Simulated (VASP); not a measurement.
# TiSb (P6_3/mmc) in VASP: further runs

Runs on TiSb. Level: r2SCAN. Tasks: single point.

Everything below comes from runs of VASP 6.6.1. Logs are shortened: lines on timing, memory, paths and dates and some standing lists are left out, and cuts for length are marked.

### Step 1. The cell of the first run

It takes space group P6_3/mmc (No. 194, hexagonal). Conventional cell: a = 3.973 Å, b = 3.973 Å, c = 6.331 Å, α = 90.00°, β = 90.00°, γ = 120.00°. Within 3.7 Å of Ti (site symmetry -3m) lie 6 Sb at 2.79 Å and 2 Ti at 3.17 Å. Sb (site symmetry -6m2) has 6 Ti at 2.79 Å within 3.7 Å.

### Step 2. Single point, r2SCAN (biaxial strain in the a-b plane: -2.0 %, then relaxed in part)

The input, POSCAR:

```
TiSb
1.0
    3.9727054190      0.0000000000      0.0000000000
   -1.9863527095      3.4404638146      0.0000000000
    0.0000000000      0.0000000000      6.3305407486
Ti Sb
2 2
Direct
    0.0000000000      0.0000000000      0.0000000000
    0.0000000000      0.0000000000      0.5000000000
    0.3333333333      0.6666666667      0.2500000000
    0.6666666667      0.3333333333      0.7500000000
```

The input, INCAR.step1:

```
  PREC = Accurate
  ENCUT = 550
  ISMEAR = 0
  SIGMA = 0.1
  LREAL = F
  LASPH = T
  NELM = 120
  NBANDS = 25
  GGA = PE
  ALGO = Normal
  EDIFF = 1E-5
  LWAVE = T
  LCHARG = F
  GGA_COMPAT = F
```

The input, INCAR.step2:

```
  PREC = Accurate
  ENCUT = 550
  EDIFF = 1E-6
  ISMEAR = 0
  SIGMA = 0.1
  LREAL = F
  LASPH = T
  NELM = 120
  ALGO = Normal
  ISIF = 2
  LWAVE = F
  LCHARG = F
  METAGGA = R2SCAN
  LMIXTAU = T
  NBANDS = 25
  ISTART = 1
  GGA_COMPAT = F
```

The input, KPOINTS:

```
regular mesh
0
Gamma
  12 12 8
```

Potentials or basis: VASP PAW PBE potentials, release 64 (Ti_sv, Sb).

The run is started by

```console
cat potpaw_PBE.64/Ti_sv/POTCAR potpaw_PBE.64/Sb/POTCAR > POTCAR
cp INCAR.step1 INCAR
mpirun -np 1 vasp_std > vasp.out
cp INCAR.step2 INCAR
mpirun -np 1 vasp_std > vasp.out
```

OUTCAR:

```text
PREC = Accurate
   ENCUT = 550
   EDIFF = 1E-6
   ISMEAR = 0
   LREAL = F
   LASPH = T
   NELM = 120
   ISIF = 2
   METAGGA = R2SCAN
   ISTART = 1

 ion  position               nearest neighbor table
   1  0.000  0.000  0.000-   3 2.79   4 2.79   3 2.79   4 2.79   4 2.79   3 2.79
   2  0.000  0.000  0.500-   3 2.79   4 2.79   3 2.79   4 2.79   4 2.79   3 2.79
   3  0.333  0.667  0.250-   1 2.79   2 2.79   1 2.79   2 2.79   1 2.79   2 2.79
   4  0.667  0.333  0.750-   1 2.79   2 2.79   1 2.79   2 2.79   1 2.79   2 2.79

  LATTYP: Found a hexagonal cell.
 ALAT       =     3.9727054190
 C/A-ratio  =     1.5935087254

  Lattice vectors:

 A1 = (   3.9727054190,   0.0000000000,   0.0000000000)
 A2 = (  -1.9863527095,   3.4404638146,   0.0000000000)
 A3 = (   0.0000000000,   0.0000000000,   6.3305407486)

Analysis of symmetry for initial positions (statically):
=====================================================================
 Subroutine PRICEL returns:
 Original cell was already a primitive cell.

 Routine SETGRP: Setting up the symmetry group for a
 hexagonal supercell.

 Subroutine GETGRP returns: Found 24 space group operations
 (whereof 12 operations were pure point group operations)
 out of a pool of 24 trial point group operations.

The static configuration has the point symmetry D_3d.
 The point group associated with its full space group is D_6h.

Analysis of symmetry for dynamics (positions and initial velocities):
=====================================================================
 Subroutine PRICEL returns:
 Original cell was already a primitive cell.

 Routine SETGRP: Setting up the symmetry group for a
 hexagonal supercell.

 Subroutine GETGRP returns: Found 24 space group operations
 (whereof 12 operations were pure point group operations)
 out of a pool of 24 trial point group operations.

The dynamic configuration has the point symmetry D_3d.
 The point group associated with its full space group is D_6h.

 Subroutine INISYM returns: Found 24 space group operations
 (whereof 12 operations are pure point group operations),
 and found     1 'primitive' translations

----------------------------------------------------------------------------------------

[... 92 lines left out ...]
   LSORBIT =      F    spin-orbit coupling
   LASPH  =      T    aspherical Exc in radial PAW
   ENCUT  =  550.0 eV  40.42 Ry    6.36 a.u.   7.60  7.60 12.11*2*pi/ulx,y,z
   NELM   =    120;   NELMIN=  2; NELMDL=  0     # of ELM steps
   EDIFF  = 0.1E-05   stopping-criterion for ELM
   LREAL  =      F    real-space projection
   EDIFFG = 0.1E-04   stopping-criterion for IOM
   NSW    =      0    number of steps for IOM
   IBRION =     -1    ionic relax: 0-MD 1-quasi-New 2-CG
   NFREE  =      0    steps in history (QN), initial steepest desc. (CG)
   ISIF   =      2    stress and relaxation
   ISYM   =      2    0-nonsym 1-usesym 2-fastsym
   POTIM  = 0.5000    time-step for ionic-motion
   TEBEG  =    0.0;   TEEND  =   0.0 temperature during run
   PSTRESS=    0.0 pullay stress
   NELECT =      34.0000    total number of electrons
   NUPDOWN=      -1.0000    fix difference up-down
   EMIN   =  10.00;   EMAX   =-10.00  energy-range for DOS
   EFERMI =   0.00;   METHOD = LEGACY
   ISMEAR =     0;   SIGMA  =   0.10  broadening in eV -4-tet -1-fermi 0-gaus
   EFERMI_NEDOS =   21; number of points for ismear=-14 and -15
   IALGO  =     38    algorithm
   IMIX   =      4    mixing-type and parameters
     AMIX     =   0.40;   BMIX     =  1.00
     AMIX_MAG =   1.60;   BMIX_MAG =  1.00
  volume/ion in A,a.u.               =      21.63       145.98
  Fermi-wavevector in a.u.,A,eV,Ry     =   1.199094  2.265958 19.562803  1.437825
  Thomas-Fermi vector in A             =   2.334965
   LORBIT       =      0    0 simple, 1 ext, 2 COOP (PROOUT), +10 PAW based schemes
   METAGGA = R2SCAN    functional components
   LHFCALC =     F    Hartree Fock is set to
   AEXX    =    0.0000 exact exchange contribution
   IVDW    =     0    specifies the selected vdW correction
   LEPSILON=     F    determine dielectric tensor
   LRPA    =     F    only Hartree local field effects (RPA)
 non-spin polarized calculation
 Gauss-broadening in eV      SIGMA  =   0.10
  energy-cutoff  :      550.00
  volume of cell :       86.53
 maximum number of plane-waves:      2557
   NGX = 15   NGY = 15   NGZ = 25

 number of electron      34.0000002 magnetization

 Free energy of the ion-electron system (eV)
  ---------------------------------------------------
  ext. energy  EPLUGINS =         0.00000000
  ---------------------------------------------------
  free energy    TOTEN  =       -79.55727933 eV

  energy without entropy =      -79.54005647  energy(sigma->0) =      -79.54866790

 E-fermi :   8.7924     XC(G=0): -11.3518

 val. band max:        8.7900830519   @ k =   0.1667   0.1667   0.5000
 cond. band min:       8.8090968604   @ k =   0.1667   0.0833   0.5000
 fundamental gap:      0.0190138085
 Fermi energy:         8.7923984723

 k-point     1 :       0.0000    0.0000    0.0000
  band No.  band energies     occupation
      1     -51.0801      2.00000
      2     -51.0640      2.00000
      3     -26.3822      2.00000
      4     -26.3822      2.00000
      5     -26.3632      2.00000
      6     -26.3631      2.00000
[... 661 lines left out ...]
     24      11.4922      0.00000
     25      12.4783      0.00000

 [... further k-points ...]

------------------------ aborting loop because EDIFF is reached ----------------------------------------

  FORCE on cell =-STRESS in cart. coord.  units (eV):
  Direction    XX          YY          ZZ          XY          YZ          ZX
  --------------------------------------------------------------------------------------
  -------------------------------------------------------------------------------------
  Total        1.2840190      1.2840190      0.1702101      0.0000000     -0.0000000      0.0000000
  in kB       23.7759487     23.7759487      3.1517501      0.0000000     -0.0000000      0.0000000
  external PRESSURE =      16.9012158 kB  Pullay stress =       0.0000000 kB

 VOLUME and BASIS-vectors are now :
 -----------------------------------------------------------------------------
  energy-cutoff  :      550.00
  volume of cell :       86.53
      direct lattice vectors                 reciprocal lattice vectors
     3.972705419  0.000000000  0.000000000     0.251717632  0.145329242  0.000000000
    -1.986352709  3.440463815  0.000000000     0.000000000  0.290658485  0.000000000
     0.000000000  0.000000000  6.330540749     0.000000000  0.000000000  0.157964389

 POSITION                                       TOTAL-FORCE (eV/Angst)
 -----------------------------------------------------------------------------------
      0.00000      0.00000      0.00000         0.000000      0.000000     -0.000000
      0.00000      0.00000      3.16527         0.000000      0.000000     -0.000000
     -0.00000      2.29364      1.58264        -0.000000     -0.000000      0.000000
      1.98635      1.14682      4.74791         0.000000      0.000000      0.000000
 -----------------------------------------------------------------------------------
    total drift:                               -0.000000     -0.000000      0.000000

  FREE ENERGIE OF THE ION-ELECTRON SYSTEM (eV)
  ---------------------------------------------------
  free  energy   TOTEN  =       -79.5572793347 eV

  energy  without entropy=      -79.5400564698  energy(sigma->0) =      -79.54866790
```

It took 15 min on 1 thread of Oxide Virtual Turin-like, shared host; peak memory 0.31 GiB.

What came out:

* Free energy: -79.5573 eV
* Pressure: 1.7 GPa
* Band gap on the k mesh: zero (bands 17 and 18 overlap by 0.61 eV)

Stress tensor (GPa, compression positive):
```
2.38 0.00 0.00
0.00 2.38 0.00
0.00 0.00 0.32
```

Caveat: the cell differs from its parent crystal (biaxial strain in the a-b plane: -2.0 %, then relaxed in part); the PAW data sets were made with another functional, which shifts forces and pressure a little; spin-orbit coupling is left out, which moves the levels of the heavy elements.

[end of part 1 of 2]
